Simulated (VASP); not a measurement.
# LaTe (Fm-3m) in VASP: single point with PBEsol

Aim: the single point of LaTe with PBEsol.

Everything below comes from runs of VASP 6.6.1. Logs are shortened: lines on timing, memory, paths and dates and some standing lists are left out, and cuts for length are marked.

### 1 The cell of the first run

The structure is cubic, space group Fm-3m (No. 225). The conventional cell has a = 6.183 Å, b = 6.183 Å, c = 6.183 Å, α = 90.00°, β = 90.00°, γ = 90.00°. La (site symmetry m-3m) has 6 Te at 3.09 Å within 4.1 Å. Within 4.1 Å of Te (site symmetry m-3m) lie 6 La at 3.09 Å.

### 2 Single point, PBEsol

Input file INCAR:

```
SYSTEM = LaTe
PREC = Accurate ; ENCUT = 500
EDIFF = 1E-6 ; ISMEAR = 0
SIGMA = 0.1 ; LREAL = .FALSE.
LASPH = .TRUE. ; NELM = 200
ALGO = Normal ; ISIF = 2
LWAVE = .FALSE. ; LCHARG = .FALSE.
GGA = PS ; NBANDS = 16
GGA_COMPAT = .FALSE. ; LMAXMIX = 6
```

Input file KPOINTS:

```
regular mesh
0
G
  12 12 12
  0 0 0
```

Input file POSCAR:

```
LaTe
1.0
    0.0000000000      3.0915302475      3.0915302475
    3.0915302475      0.0000000000      3.0915302475
    3.0915302475      3.0915302475      0.0000000000
La Te
1 1
Direct
    0.0000000000      0.0000000000      0.0000000000
    0.5000000000      0.5000000000      0.5000000000
```

Potentials or basis: VASP PAW PBE potentials, release 64 (La, Te).

Launch:

```sh
> cat potpaw_PBE.64/La/POTCAR potpaw_PBE.64/Te/POTCAR > POTCAR
> mpirun -np 1 vasp_std > vasp.out
```

OUTCAR:

```text
SYSTEM = LaTe
   PREC = Accurate
   ENCUT = 500
   EDIFF = 1E-6
   ISMEAR = 0
   LREAL = .FALSE.
   LASPH = .TRUE.
   NELM = 200
   ISIF = 2
   GGA = PS

 ion  position               nearest neighbor table
   1  0.000  0.000  0.000-   2 3.09   2 3.09   2 3.09   2 3.09   2 3.09   2 3.09
   2  0.500  0.500  0.500-   1 3.09   1 3.09   1 3.09   1 3.09   1 3.09   1 3.09

  LATTYP: Found a face centered cubic cell.
 ALAT       =     6.1830604950

  Lattice vectors:

 A1 = (   0.0000000000,   3.0915302475,   3.0915302475)
 A2 = (   3.0915302475,   0.0000000000,   3.0915302475)
 A3 = (   3.0915302475,   3.0915302475,   0.0000000000)

Analysis of symmetry for initial positions (statically):
=====================================================================
 Subroutine PRICEL returns:
 Original cell was already a primitive cell.

 Routine SETGRP: Setting up the symmetry group for a
 face centered cubic supercell.

 Subroutine GETGRP returns: Found 48 space group operations
 (whereof 48 operations were pure point group operations)
 out of a pool of 48 trial point group operations.

The static configuration has the point symmetry O_h .

Analysis of symmetry for dynamics (positions and initial velocities):
=====================================================================
 Subroutine PRICEL returns:
 Original cell was already a primitive cell.

 Routine SETGRP: Setting up the symmetry group for a
 face centered cubic supercell.

 Subroutine GETGRP returns: Found 48 space group operations
 (whereof 48 operations were pure point group operations)
 out of a pool of 48 trial point group operations.

The dynamic configuration has the point symmetry O_h .

 Subroutine INISYM returns: Found 48 space group operations
 (whereof 48 operations are pure point group operations),
 and found     1 'primitive' translations

----------------------------------------------------------------------------------------

                                     Primitive cell

  volume of cell :      59.0950

  direct lattice vectors                    reciprocal lattice vectors
     0.000000000  3.091530248  3.091530248    -0.161732204  0.161732204  0.161732204
     3.091530248  0.000000000  3.091530248     0.161732204 -0.161732204  0.161732204
     3.091530248  3.091530248  0.000000000     0.161732204  0.161732204 -0.161732204

  length of vectors
     4.372084005  4.372084005  4.372084005     0.280128394  0.280128394  0.280128394

  position of ions in fractional coordinates (direct lattice)
     0.000000000  0.000000000  0.000000000
     0.500000000  0.500000000  0.500000000

  ion indices of the primitive-cell ions
   primitive index   ion index
                 1           1
                 2           2

----------------------------------------------------------------------------------------

 KPOINTS: regular mesh

Automatic generation of k-mesh.
 Grid dimensions read from file:
 generate k-points for:   12   12   12

 Generating k-lattice:

  Cartesian coordinates                     Fractional coordinates (reciprocal lattice)
    -0.013477684  0.013477684  0.013477684     0.083333333  0.000000000  0.000000000
     0.013477684 -0.013477684  0.013477684     0.000000000  0.083333333  0.000000000
     0.013477684  0.013477684 -0.013477684     0.000000000  0.000000000  0.083333333

  Length of vectors
     0.023344033  0.023344033  0.023344033

  Shift w.r.t. Gamma in fractional coordinates (k-lattice)
     0.000000000  0.000000000  0.000000000

 Subroutine IBZKPT returns following result:
 ===========================================

 Found     72 irreducible k-points:

 Following reciprocal coordinates:
            Coordinates               Weight
  0.000000  0.000000  0.000000      1.000000
  0.083333  0.000000  0.000000      8.000000
  0.166667  0.000000  0.000000      8.000000
  0.250000  0.000000  0.000000      8.000000
  0.333333  0.000000  0.000000      8.000000
  0.416667  0.000000  0.000000      8.000000
[... 16 lines left out ...]
  0.500000  0.166667  0.000000     24.000000
 -0.416667  0.166667  0.000000     24.000000
 [... further k-points ...]
   k-points           NKPTS =     72   k-points in BZ     NKDIM =     72   number of bands    NBANDS=     16
   number of dos      NEDOS =    301   number of ions     NIONS =      2
   total plane-waves  NPLWV =  32768
   dimension x,y,z NGX =    32 NGY =   32 NGZ =   32
   dimension x,y,z NGXF=    64 NGYF=   64 NGZF=   64
   ions per type =               1   1
   NGX,Y,Z   is equivalent  to a cutoff of  12.17, 12.17, 12.17 a.u.
   NGXF,Y,Z  is equivalent  to a cutoff of  24.34, 24.34, 24.34 a.u.
 SYSTEM =  LaTe
   PREC   = accura    normal or accurate (medium, high low for compatibility)
   ISTART =      0    job   : 0-new  1-cont  2-samecut
   ICHARG =      2    charge: 1-file 2-atom 10-const
   ISPIN  =      1    spin polarized calculation?
   LNONCOLLINEAR =      F non collinear calculations
   LSORBIT =      F    spin-orbit coupling
   LASPH  =      T    aspherical Exc in radial PAW
   ENCUT  =  500.0 eV  36.75 Ry    6.06 a.u.   7.97  7.97  7.97*2*pi/ulx,y,z
   NELM   =    200;   NELMIN=  2; NELMDL= -5     # of ELM steps
   EDIFF  = 0.1E-05   stopping-criterion for ELM
   LREAL  =      F    real-space projection
   EDIFFG = 0.1E-04   stopping-criterion for IOM
   NSW    =      0    number of steps for IOM
   IBRION =     -1    ionic relax: 0-MD 1-quasi-New 2-CG
   NFREE  =      0    steps in history (QN), initial steepest desc. (CG)
   ISIF   =      2    stress and relaxation
   ISYM   =      2    0-nonsym 1-usesym 2-fastsym
   POTIM  = 0.5000    time-step for ionic-motion
   TEBEG  =    0.0;   TEEND  =   0.0 temperature during run
   PSTRESS=    0.0 pullay stress
   NELECT =      17.0000    total number of electrons
   NUPDOWN=      -1.0000    fix difference up-down
   EMIN   =  10.00;   EMAX   =-10.00  energy-range for DOS
   EFERMI =   0.00;   METHOD = LEGACY
   ISMEAR =     0;   SIGMA  =   0.10  broadening in eV -4-tet -1-fermi 0-gaus
   EFERMI_NEDOS =   21; number of points for ismear=-14 and -15
   IALGO  =     38    algorithm
   IMIX   =      4    mixing-type and parameters
     AMIX     =   0.40;   BMIX     =  1.00
     AMIX_MAG =   1.60;   BMIX_MAG =  1.00
  volume/ion in A,a.u.               =      29.55       199.40
  Fermi-wavevector in a.u.,A,eV,Ry     =   1.080706  2.042239 15.890596  1.167926
  Thomas-Fermi vector in A             =   2.216704
   LORBIT       =      0    0 simple, 1 ext, 2 COOP (PROOUT), +10 PAW based schemes
   GGA     = PS    functional components
   LHFCALC =     F    Hartree Fock is set to
   AEXX    =    0.0000 exact exchange contribution
   IVDW    =     0    specifies the selected vdW correction
   LEPSILON=     F    determine dielectric tensor
   LRPA    =     F    only Hartree local field effects (RPA)
 non-spin polarized calculation
 Gauss-broadening in eV      SIGMA  =   0.10
  energy-cutoff  :      500.00
  volume of cell :       59.09
 maximum number of plane-waves:      1524
   NGX = 15   NGY = 15   NGZ = 15

 number of electron      17.0000001 magnetization

 Free energy of the ion-electron system (eV)
  ---------------------------------------------------
  ext. energy  EPLUGINS =         0.00000000
  ---------------------------------------------------
  free energy    TOTEN  =       -11.94525639 eV

  energy without entropy =      -11.94036523  energy(sigma->0) =      -11.94281081

 E-fermi :   9.4412     XC(G=0): -10.2052

 val. band max:        9.3972215476   @ k =  -0.0833   0.0833   0.0000
 cond. band min:       9.4641470466   @ k =   0.0833   0.0000   0.0000
 fundamental gap:      0.0669254989
 Fermi energy:         9.4412012299

 k-point     1 :       0.0000    0.0000    0.0000
  band No.  band energies     occupation
      1     -23.6000      2.00000
      2      -7.2956      2.00000
      3      -7.2956      2.00000
      4      -7.2956      2.00000
      5      -3.1071      2.00000
      6       7.2505      2.00000
[... 8 lines left out ...]
     15      11.5130      0.00000
     16      11.5130      0.00000

 k-point     2 :       0.0833    0.0000    0.0000
  band No.  band energies     occupation
      1     -23.5971      2.00000
      2      -7.3625      2.00000
      3      -7.2968      2.00000
      4      -7.2968      2.00000
      5      -2.9973      2.00000
      6       6.8790      2.00000
[... 8 lines left out ...]
     15      11.5144      0.00000
     16      11.5211      0.00000

 k-point     3 :       0.1667    0.0000    0.0000
  band No.  band energies     occupation
      1     -23.5892      2.00000
      2      -7.5325      2.00000
      3      -7.2998      2.00000
      4      -7.2998      2.00000
      5      -2.7045      2.00000
      6       6.0929      2.00000
[... 8 lines left out ...]
     15      11.5179      0.00000
     16      11.5467      0.00000

 k-point     4 :       0.2500    0.0000    0.0000
  band No.  band energies     occupation
      1     -23.5783      2.00000
      2      -7.7407      2.00000
      3      -7.3040      2.00000
      4      -7.3040      2.00000
      5      -2.3125      2.00000
      6       5.2591      2.00000
[... 8 lines left out ...]
     15      11.5227      0.00000
     16      11.5952      0.00000
[... 324 lines left out ...]
 k-point    22 :       0.4167    0.1667    0.0000
  band No.  band energies     occupation
      1     -23.5582      2.00000
      2      -7.9079      2.00000
      3      -7.3791      2.00000
      4      -7.3688      2.00000
      5      -1.9944      2.00000
      6       4.5860      2.00000
[... 8 lines left out ...]
     15      11.4861      0.00000
     16      11.7307      0.00000

 k-point    23 :       0.5000    0.1667    0.0000
  band No.  band energies     occupation
      1     -23.5526      2.00000
      2      -7.9857      2.00000
      3      -7.4058      2.00000
      4      -7.3562      2.00000
      5      -1.8251      2.00000
      6       4.3955      2.00000
[... 8 lines left out ...]
     15      11.4803      0.00000
     16      11.8074      0.00000

 k-point    24 :      -0.4167    0.1667    0.0000
  band No.  band energies     occupation
      1     -23.5519      2.00000
      2      -7.9985      2.00000
      3      -7.4302      2.00000
      4      -7.3360      2.00000
      5      -1.7619      2.00000
      6       4.2843      2.00000
[... 8 lines left out ...]
     15      11.4790      0.00000
     16      11.9039      0.00000

 [... further k-points ...]
[... 5 lines left out ...]
  --------------------------------------------------------------------------------------
  -------------------------------------------------------------------------------------
  Total        2.8038306      2.8038306      2.8038306      0.0000000      0.0000000     -0.0000000
  in kB       76.0171974     76.0171974     76.0171974      0.0000000      0.0000000     -0.0000000
  external PRESSURE =      76.0171974 kB  Pullay stress =       0.0000000 kB

 VOLUME and BASIS-vectors are now :
 -----------------------------------------------------------------------------
  energy-cutoff  :      500.00
  volume of cell :       59.09
      direct lattice vectors                 reciprocal lattice vectors
     0.000000000  3.091530248  3.091530248    -0.161732204  0.161732204  0.161732204
     3.091530248  0.000000000  3.091530248     0.161732204 -0.161732204  0.161732204
     3.091530248  3.091530248  0.000000000     0.161732204  0.161732204 -0.161732204

 POSITION                                       TOTAL-FORCE (eV/Angst)
 -----------------------------------------------------------------------------------
      0.00000      0.00000      0.00000         0.000000      0.000000     -0.000000
      3.09153      3.09153      3.09153        -0.000000     -0.000000      0.000000
 -----------------------------------------------------------------------------------
    total drift:                                0.000000     -0.000000     -0.000000

  FREE ENERGIE OF THE ION-ELECTRON SYSTEM (eV)
  ---------------------------------------------------
  free  energy   TOTEN  =       -11.9452563924 eV

  energy  without entropy=      -11.9403652327  energy(sigma->0) =      -11.94281081
```

Run time: 35 s. Hardware: 1 thread of Intel Xeon 8481C, shared host; peak memory 0.24 GiB.

What came out:

| Item | Value |
| --- | --- |
| Free energy | -11.9453 eV |
| Pressure | 7.6 GPa |
| Band gap on the k mesh | zero (an odd number of electrons rules out a gap without spin polarisation) |

Caveat: the cell stands under pressure; the PAW data sets were made with another functional, which shifts forces and pressure a little; spin-orbit coupling is left out, which moves the levels of the heavy elements; an odd number of electrons without spin polarisation forces a metal; a magnetic or distorted state may lie lower.

The gap in the log of VASP goes by the Fermi energy; the results here count the filled bands.